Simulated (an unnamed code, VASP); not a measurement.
# Ti9Al44O84 (glassy 29TiO2-71Al2O3 (mol %)) in two plane-wave programs

One calculation is typed for both programs; each brings its own data sets. How far apart do they land? Of the first pair: The structure shown is the start of the unnamed-code relaxation below; VASP solves that cell, so the two are compared at the walk's first step.

Main program and level: unnamed code; plane waves, with VASP 6.6.1 beside it; LDA.

## 1. Starting point

The cell holds 137 atoms: 9 Ti, 44 Al and 84 O. Cell: a = 11.582 Å, b = 11.433 Å, c = 11.912 Å, α = 90.1°, β = 89.2°, γ = 88.9°. As first built, before any earlier steps moved the atoms or strained the cell (in the runner's words): 137 atoms (9 Ti, 44 Al, 84 O) placed at random at 3.12 g/cm^3, melted at 4000 K for 10 ps at fixed volume with the Morse and Coulomb pair potential with partial charges (Pedone, Malavasi, Menziani, Cormack and Segre, J. Phys. Chem. B 110, 11780 (2006)). Quenched from 4000 K to 300 K at 300 K/ps and fixed volume, held 10 ps at zero pressure.

## 2. The unnamed code: relaxation, LDA

The unnamed code runs on its default PAW (the set named soft_2) files.

The two programs are compared at the cell with which this relaxation starts, whose forces are those of its first step.

Input file input.yaml:

```yaml
crystal:
  lattice:
    - [11.58068, 0.11101, 0.08535]
    - [0.11101, 11.43281, -0.00625]
    - [0.08535, -0.00625, 11.91172]
  atoms:
    - { symbol: Ti, position: [0.4492, 0.79047, 0.40679] }
    - { symbol: Ti, position: [0.33634, 0.5177, 0.8287] }
    - { symbol: Ti, position: [0.14561, 0.75921, 0.4398] }
    - { symbol: Ti, position: [0.79391, 0.42122, 0.55789] }
    - { symbol: Ti, position: [0.26045, 0.35124, 0.06346] }
    - { symbol: Ti, position: [0.82403, 0.72254, 0.51913] }
    - { symbol: Ti, position: [0.34419, 0.11076, 0.17314] }
    - { symbol: Ti, position: [0.45779, 0.50621, 0.33753] }
    - { symbol: Ti, position: [0.00797, 0.94897, 0.21361] }
    - { symbol: Al, position: [0.42059, 0.61295, 0.05536] }
    - { symbol: Al, position: [0.986, 0.17401, 0.61983] }
    - { symbol: Al, position: [0.81197, 0.58154, 0.19956] }
    - { symbol: Al, position: [0.92585, 0.52598, 0.78143] }
    - { symbol: Al, position: [0.73662, 0.05888, 0.16295] }
    - { symbol: Al, position: [0.729, 0.73937, 0.78957] }
    - { symbol: Al, position: [0.14524, 0.73644, 0.92699] }
    - { symbol: Al, position: [0.60702, 0.46984, 0.12981] }
    - { symbol: Al, position: [0.73893, 0.50886, 0.93665] }
    - { symbol: Al, position: [0.20632, 0.572, 0.22127] }
    - { symbol: Al, position: [0.74917, 0.96113, 0.93712] }
    - { symbol: Al, position: [0.65734, 0.75018, 0.0492] }
    - { symbol: Al, position: [0.61193, 0.13526, 0.60842] }
    - { symbol: Al, position: [0.50905, 0.96061, 0.0528] }
    - { symbol: Al, position: [0.65013, 0.98164, 0.42273] }
    - { symbol: Al, position: [0.44262, 0.78623, 0.89001] }
    - { symbol: Al, position: [0.35336, 0.74661, 0.64494] }
    - { symbol: Al, position: [0.24613, 0.92737, 0.82494] }
    - { symbol: Al, position: [0.51658, 0.29966, 0.46691] }
    - { symbol: Al, position: [0.00155, 0.52566, 0.05609] }
    - { symbol: Al, position: [0.1513, 0.04839, 0.39733] }
[... 101 atom lines left out ...]
    - { symbol: O, position: [0.42052, 0.63436, 0.90382] }
    - { symbol: O, position: [0.00343, 0.6151, 0.69561] }
    - { symbol: O, position: [0.14758, 0.36318, 0.50784] }
    - { symbol: O, position: [0.57644, 0.77133, 0.77653] }
    - { symbol: O, position: [0.31755, 0.07181, 0.85206] }
    - { symbol: O, position: [0.36947, 0.29355, 0.16341] }
kpoints:
  mp_grid: { grid: [1, 1, 1] }
hamiltonian:
  xc: lda
scf:
  occupations: { method: fixed }
output:
  forces: true
  eigenvalues: true
  stress: true
relax:
  f_tol: 0.05
  max_steps: 70
```

Run with:

```
$ dft run input.yaml --threads 4 --pin off --max-ram 8192MiB --backend cpu --events-out ev --progress --plain --runs-dir out
```

Numbers of over 12 decimals in the logs are rounded to 6 here.

Output:

```text
Warning: output.stress: scf.convergence.dr2_threshold = 1e-7 eV (the SCF's general default) is looser than the 1.08e-8 eV advised for a printed stress (1e-10 eV for each atom of the cell: 137, of which 108 are counted). What an SCF threshold leaves in a stress goes as its square root, and in the free energy as the threshold itself, and one threshold admits the most on a small cell: [figures from the program's tests c [...]
Engine: dft, aarch64-unknown-linux-gnu
Pseudopotentials: kind: paw
Pseudopotential: Ti, paw, valence charge 12, recommended cutoff 420 eV (normal), Ti.paw
Pseudopotential: Al, paw, valence charge 3, recommended cutoff 420 eV (normal), Al.paw
Pseudopotential: O, paw, valence charge 6, recommended cutoff 420 eV (normal), O.paw
Functional definition: SPW92
  exchange = slater_x
  correlation = pw_c
Crystal: 137 atoms, lattice volume = 1576.878 Å³
Basis set: ecut = 420 eV, 30811 PW (Γ)
Bands: 509, of which v1, the nominal top of the filled ones, is band 372 counted from 1 (371 counted from 0)
Symmetry: 1 space group operations
Space group: P1 (ITA 1), of the structure as read, at distance tolerance 1.2e-4 Å
k-points: 1
Non-local potential: Ti, projectors of the file, l = 0: 3, l = 1: 2, l = 2: 3, l = 3: 1
Non-local potential: Al, projectors of the file, l = 0: 2, l = 1: 2, l = 2: 1
Non-local potential: O, projectors of the file, l = 0: 2, l = 1: 2, l = 2: 1
PAW form: soft (Blöchl's): semilocal exchange-correlation on the pseudo side does not see the compensation charge
PAW frozen core: Ti, regenerated for the run's functional, and the local potential with it (the file was generated under x = pbe(κ = 0.804, μ = 0.219515), c = pbe(β = 0.066725))
PAW frozen core: Al, regenerated for the run's functional, and the local potential with it (the file was generated under x = pbe(κ = 0.804, μ = 0.219515), c = pbe(β = 0.066725))
PAW frozen core: O, regenerated for the run's functional, and the local potential with it (the file was generated under x = pbe(κ = 0.804, μ = 0.219515), c = pbe(β = 0.066725))
PAW one-centre angular grid: Ti, 590 points (default); XC on 64 Gauss nodes
PAW one-centre angular grid: Al, 110 points (default); XC on 64 Gauss nodes
PAW one-centre angular grid: O, 110 points (default); XC on 64 Gauss nodes
Initial density: superposition of atomic densities (neutral atoms: chi_scale 0, normalization atom), corrected by the library's trained network
Initial wavefunctions: pseudopotential atomic-orbital guess
Functional: x = slater, c = lda
SCF iter   1: F=—  HF=-91451.000642 eV  |F-HF|=—  |Δ(HF+E_count)|=         —  Δρ=1.62e-2  dr2=4.01e0  ethr=1.77e-3  ⟨swp⟩=4.0  Hψ=1793  notcnv=0  defer=132
preconditioner: auto → Resta (q_TF=auto, 2.407 Å⁻¹)  ε∞=4.4  [insulator: Δε(μ)=2.548 eV  Ē_g=13.170 eV  n_scr=374 (ndim 8)  ℏωp=24.2 eV  f_vac=0.064  ε∞_Penn≈4.4]
SCF iter   2: F=—  HF=-91450.123807 eV  |F-HF|=—  |Δ(HF+E_count)|=   8.77e-1  Δρ=7.68e-3  dr2=8.42e-1  ethr=5.39e-4  ⟨swp⟩=2.0  Hψ=797  notcnv=0  defer=131
SCF iter   3: F=—  HF=-91449.985875 eV  |F-HF|=—  |Δ(HF+E_count)|=   1.38e-1  Δρ=2.94e-3  dr2=1.34e-1  ethr=1.13e-4  ⟨swp⟩=3.0  Hψ=758  notcnv=0  defer=135
SCF iter   4: F=—  HF=-91449.959765 eV  |F-HF|=—  |Δ(HF+E_count)|=   2.61e-2  Δρ=1.30e-3  dr2=2.59e-2  ethr=1.80e-5  ⟨swp⟩=2.0  Hψ=647  notcnv=0  defer=135
SCF iter   5: F=—  HF=-91449.953199 eV  |F-HF|=—  |Δ(HF+E_count)|=   6.57e-3  Δρ=5.72e-4  dr2=6.27e-3  ethr=3.49e-6  ⟨swp⟩=2.0  Hψ=857  notcnv=0  defer=135
SCF iter   6: F=—  HF=-91449.952120 eV  |F-HF|=—  |Δ(HF+E_count)|=   1.08e-3  Δρ=1.82e-4  dr2=6.87e-4  ethr=8.43e-7  ⟨swp⟩=2.0  Hψ=745  notcnv=0  defer=135
SCF iter   7: F=—  HF=-91449.952055 eV  |F-HF|=—  |Δ(HF+E_count)|=   6.57e-5  Δρ=9.35e-5  dr2=1.75e-4  ethr=9.24e-8  ⟨swp⟩=2.0  Hψ=728  notcnv=0  defer=135
SCF iter   8: F=-91449.952006 eV  HF=-91449.952047 eV  |F-HF|=4.06e-5  |Δ(HF+E_count)|=   7.52e-6  Δρ=5.51e-5  dr2=5.81e-5  ethr=8.40e-9  ⟨swp⟩=16.0  Hψ=3169  notcnv=0
[...]
- { symbol: Al, position: [0.407560, 0.156780, 0.759959] }
    - { symbol: Al, position: [0.246805, 0.338673, 0.388405] }
    - { symbol: Al, position: [0.548000, 0.931070, 0.768685] }
    - { symbol: Al, position: [0.201613, 0.154224, 0.932419] }
    - { symbol: Al, position: [0.149706, 0.598399, 0.692519] }
    - { symbol: Al, position: [0.748890, 0.319045, 0.304677] }
    - { symbol: Al, position: [0.529538, 0.240143, 0.199509] }
    - { symbol: Al, position: [0.013942, 0.218921, 0.233156] }
    - { symbol: Al, position: [0.035349, 0.324896, 0.857628] }
    - { symbol: Al, position: [0.192766, 0.328992, 0.648436] }
    - { symbol: Al, position: [0.586575, 0.329123, 0.747668] }
    - { symbol: Al, position: [0.784495, 0.806791, 0.300403] }
    - { symbol: Al, position: [0.584495, 0.212546, 0.973435] }
    - { symbol: Al, position: [0.798083, 0.965950, 0.669746] }
    - { symbol: Al, position: [0.972242, 0.594089, 0.347067] }
    - { symbol: Al, position: [0.415513, 0.088754, 0.407333] }
    - { symbol: Al, position: [0.021366, 0.987637, 0.805685] }
    - { symbol: Al, position: [0.269400, 0.835935, 0.109095] }
    - { symbol: Al, position: [0.504579, 0.500319, 0.632324] }
    - { symbol: Al, position: [0.00356996, 0.336457, 0.427232] }
    - { symbol: Al, position: [0.938791, 0.121635, 0.989342] }
    - { symbol: Al, position: [0.224959, 0.082486, 0.607663] }
    - { symbol: Al, position: [0.796743, 0.287135, 0.804607] }
    - { symbol: O, position: [0.517320, 0.264102, 0.622488] }
    - { symbol: O, position: [0.724575, 0.963480, 0.293571] }
    - { symbol: O, position: [0.101977, 0.124285, 0.525567] }
    - { symbol: O, position: [0.775247, 0.606637, 0.820670] }
    - { symbol: O, position: [0.290658, 0.207312, 0.671123] }
    - { symbol: O, position: [0.161146, 1.001743, 0.713223] }
    - { symbol: O, position: [0.730066, 0.729621, 0.175584] }
    - { symbol: O, position: [0.898961, 0.283633, 0.311353] }
    - { symbol: O, position: [0.540331, 0.352747, 0.312695] }
    - { symbol: O, position: [0.293597, 0.766440, 0.378548] }
    - { symbol: O, position: [0.208222, 0.702058, 0.592031] }
    - { symbol: O, position: [0.370869, 0.949180, 0.128656] }
    - { symbol: O, position: [0.444721, 0.791082, 0.556541] }
    - { symbol: O, position: [0.498405, 0.049361, 0.688963] }
    - { symbol: O, position: [0.301011, 0.479977, 0.331395] }
    - { symbol: O, position: [0.706534, 0.344338, 0.451686] }
    - { symbol: O, position: [0.741575, 0.815596, 0.932621] }
    - { symbol: O, position: [0.101316, 0.858074, 0.843675] }
    - { symbol: O, position: [0.828160, 0.654791, 0.338143] }
    - { symbol: O, position: [0.938434, 0.473559, 0.436391] }
    - { symbol: O, position: [0.474487, 0.452914, 0.494743] }
    - { symbol: O, position: [0.956955, 0.551219, 0.194266] }
    - { symbol: O, position: [0.497005, 0.123600, 0.064584] }
    - { symbol: O, position: [0.113408, 0.897271, 0.429931] }
[...]
- { symbol: O, position: [0.258217, 0.081230, 0.297799] }
    - { symbol: O, position: [0.077062, 0.080698, 0.913168] }
    - { symbol: O, position: [0.413118, 0.636467, 0.919517] }
    - { symbol: O, position: [0.00379052, 0.604309, 0.698220] }
    - { symbol: O, position: [0.154912, 0.361282, 0.509550] }
    - { symbol: O, position: [0.572611, 0.776039, 0.783114] }
    - { symbol: O, position: [0.309687, 0.076314, 0.855333] }
    - { symbol: O, position: [0.370453, 0.288579, 0.168495] }
```

Elapsed: 5.2 min, on 4 threads of Arm Neoverse V2, shared host; peak memory 2.3 GiB.

## 3. VASP: single point, LDA, start cell, pair 1

The same cell, functional (in two slightly different forms) and mesh now go to VASP, with its own data sets.

Lines of VASP's logs that name or quote its potential files are left out.

Input file INCAR:

```
SYSTEM = Ti9Al44O84
PREC = Accurate
ENCUT = 520
EDIFF = 1E-06
NELM = 120
ISMEAR = 0
SIGMA = 0.01
LREAL = Auto
ALGO = Normal
GGA = PW92
NBANDS = 467
LASPH = .TRUE.
LORBIT = 11
LWAVE = .FALSE.
LCHARG = .FALSE.
ISIF = 2
GGA_COMPAT = .FALSE.
EFERMI = MIDGAP
```

Input file POSCAR:

```
Ti9Al44O84
1.0
   11.5806800000      0.1110100000      0.0853500000
    0.1110100000     11.4328100000     -0.0062500000
    0.0853500000     -0.0062500000     11.9117200000
Ti Al O
9 44 84
Direct
    0.4491990388      0.7904685610      0.4067927462
    0.3363361128      0.5176979847      0.8286989054
    0.1456117473      0.7592083147      0.4398035791
    0.7939105381      0.4212223265      0.5578936019
    0.2604503328      0.3512420882      0.0634640360
    0.8240261670      0.7225405997      0.5191261418
    0.3441876574      0.1107578858      0.1731417310
    0.4577880880      0.5062089304      0.3375324128
    0.0079722206      0.9489661824      0.2136090010
    0.4205911303      0.6129513373      0.0553600566
    0.9860026163      0.1740095202      0.6198292301
    0.8119739808      0.5815377002      0.1995625007
    0.9258537682      0.5259778572      0.7814291926
    0.7366196323      0.0588784632      0.1629485502
    0.7290014652      0.7393727650      0.7895669815
    0.1452358193      0.7364393390      0.9269867717
    0.6070164855      0.4698430565      0.1298072539
    0.7389262216      0.5088622887      0.9366500418
    0.2063192368      0.5720010582      0.2212665895
    0.7491720988      0.9611277876      0.9371161520
    0.6573382028      0.7501774630      0.0492023649
    0.6119292226      0.1352574176      0.6084190360
    0.5090509025      0.9606142557      0.0528014715
    0.6501300801      0.9816371588      0.4227304394
    0.4426215270      0.7862307814      0.8900088480
    0.3533621440      0.7466059633      0.6449368209
    0.2461292338      0.9273689571      0.8249429071
    0.5165831323      0.2996614379      0.4669084325
    0.0015507684      0.5256606578      0.0560920691
    0.1512965141      0.0483859952      0.3973304657
[... 101 atom lines left out ...]
    0.4205226308      0.6343643137      0.9038218805
    0.0034321569      0.6151039490      0.6956133510
    0.1475767249      0.3631820630      0.5078422104
    0.5764426434      0.7713293951      0.7765311331
    0.3175465406      0.0718086418      0.8520638671
    0.3694658578      0.2935504842      0.1634105553
```

Input file KPOINTS:

```
Automatic mesh
0
Gamma
1 1 1
0 0 0
```

The projector-augmented-wave data sets are Ti_sv, Al and O (LDA family, release 64).

Run with:

```
$ export OMP_NUM_THREADS=3
$ mpirun -np 1 vasp_gam
```

Output:

```text
[banner, memory and clock lines left out]
running    1 mpi-ranks, on    1 nodes
[...]
Offloading initialized ...    1 GPUs detected
[...]
|                                                                             |
|               ----> ADVICE to this user running VASP <----                  |
|                                                                             |
|     You enforced a specific xc type in the INCAR file but a different       |
|     [... a line on the potential file left out ...]
|     I HOPE YOU KNOW WHAT YOU ARE DOING!                                     |
|                                                                             |

 LDA part: xc-table for (Slater(with rela. corr.)+PW92), standard interpolation
 POSCAR, INCAR and KPOINTS ok, starting setup
[...]
entering main loop
       N       E                     dE             d eps       ncg     rms          rms(c)
DAV:   1     0.883284730563E+04    0.88328E+04   -0.42244E+05   934   0.167E+03
DAV:   2    -0.141597741405E+02   -0.88470E+04   -0.83608E+04  1086   0.447E+02
DAV:   3    -0.125618409940E+04   -0.12420E+04   -0.12219E+04  1073   0.181E+02
DAV:   4    -0.133604451113E+04   -0.79860E+02   -0.79555E+02  1340   0.462E+01
[...]
DAV:  18    -0.114402126322E+04    0.40509E-05   -0.42748E-05  1332   0.171E-02    0.140E-02
DAV:  19    -0.114402126197E+04    0.12462E-05   -0.20415E-05  1260   0.113E-02    0.843E-03
DAV:  20    -0.114402126099E+04    0.98244E-06   -0.43572E-06   988   0.619E-03
   1 F= -.11440213E+04 E0= -.11440213E+04  d E =0.000000E+00
```

Parts of OUTCAR (step 3):

```text
  Total      -95.6044518    -94.2109350    -95.0961570      0.6196183      1.8149378      0.4457078
  in kB      -97.1383434    -95.7224688    -96.6218934      0.6295595      1.8440570      0.4528588
  external PRESSURE =     -96.4942352 kB  Pullay stress =       0.0000000 kB

 POSITION                                       TOTAL-FORCE (eV/Angst)
[...]
10.84760      5.52080      5.44670         0.070269     -0.207162     -0.156279
      5.48950      5.26440      5.92060         0.215809     -0.093045     -0.132767
     11.22930      6.33690      2.61920        -0.398485      0.239908     -0.014997
      5.88670      1.44540      0.81520         0.147956     -0.085509      0.022149
      1.31110     10.31930      4.65060         0.351978     -0.206833      0.185690
     10.78690      9.63300      3.16130        -0.017088      0.593341     -0.123468
      8.32900      0.31940      6.73530        -0.229662      0.047470      0.202397
      9.02470      6.79540      6.75850         0.396699      0.151113     -0.242369
     10.35370      0.55600      1.60490        -0.062637      0.021317      0.012259
      8.26100     11.25100      9.47600         0.047459     -0.281485     -0.080965
      8.11800      4.28890     10.48980         0.251619      0.004662     -0.251915
      2.67080      5.35270      8.44910        -0.069433      0.043080      0.003390
      5.95380     10.80950      4.61810         0.050382     -0.216584      0.281306
      7.30730      6.67750      0.26200         0.327512     -0.283021      0.168254
[...]
-----------------------------------------------------------------------------------
    total drift:                               -0.014990      0.017863      0.011804

  FREE ENERGIE OF THE ION-ELECTRON SYSTEM (eV)
  ---------------------------------------------------
  free  energy   TOTEN  =     -1144.0212609904 eV

  energy  without entropy=    -1144.0212609904  energy(sigma->0) =    -1144.02126099

[... 3 further parts left out ...]
[key lines of the parts left out:]
E-fermi :   4.4123
```

The run ends at a pressure of -9.65 GPa, with forces up to 0.76 eV/Å.

## 4. Comparison

Known differences besides the potentials themselves: the two LDA forms differ slightly; fixed occupations in the unnamed code, narrow Gaussian smearing in VASP; the cutoff is 420 eV in the unnamed code and 520 eV in VASP (PREC = Accurate, projectors in real space); VASP's log shows a relativistic correction to its local exchange, the unnamed code's none. Total energies have different zeros and are not compared.

Forces on 9 of the 137 atoms, those with the largest forces and the largest differences (eV/Å; atoms numbered as in POSCAR):

| atom | unnamed code x, y, z | VASP x, y, z |
| --- | --- | --- |
| Ti1 | -0.268, -0.070, 0.598 | -0.219, -0.053, 0.470 |
| Ti6 | -0.134, -0.468, -0.090 | -0.099, -0.327, -0.090 |
| O66 | -0.644, -0.182, -0.591 | -0.575, -0.161, -0.474 |
| O78 | 0.055, 0.729, -0.172 | -0.017, 0.593, -0.123 |
| O80 | 0.476, 0.251, -0.295 | 0.397, 0.151, -0.242 |
| O89 | -0.529, 0.244, -0.303 | -0.481, 0.220, -0.248 |
| O105 | -0.716, -0.210, 0.087 | -0.626, -0.158, 0.086 |
| O114 | -0.237, -0.470, 0.392 | -0.229, -0.428, 0.359 |
| O133 | 0.350, -0.512, 0.441 | 0.309, -0.454, 0.388 |

The forces differ by 32 meV/Å r.m.s., which is 17.2 % of the r.m.s. force of 0.185 eV/Å (both taken over all components).

## 5. The unnamed code: relaxation, LDA

This run makes the geometry at which the two programs are then compared.

The structure compared here is the end of the unnamed-code relaxation.

This is the run of step 2 again, met here at its other cell.

[end of part 1 of 2]

[Lines on the potential files, build, host, timing and source positions are cut from VASP's logs without a mark.]

[Logs are printed without paths, hosts, clocks, repeated set-up lines and the standing remarks that a program may print on its own settings, such as how far it seeks lower states.]

[Hosts, paths, dates, database ids (printed as entryN), source tags and the programs' standing remarks are cut or masked in the printed files.]

[VASP runs that did not converge can be left out without a line of their own.]
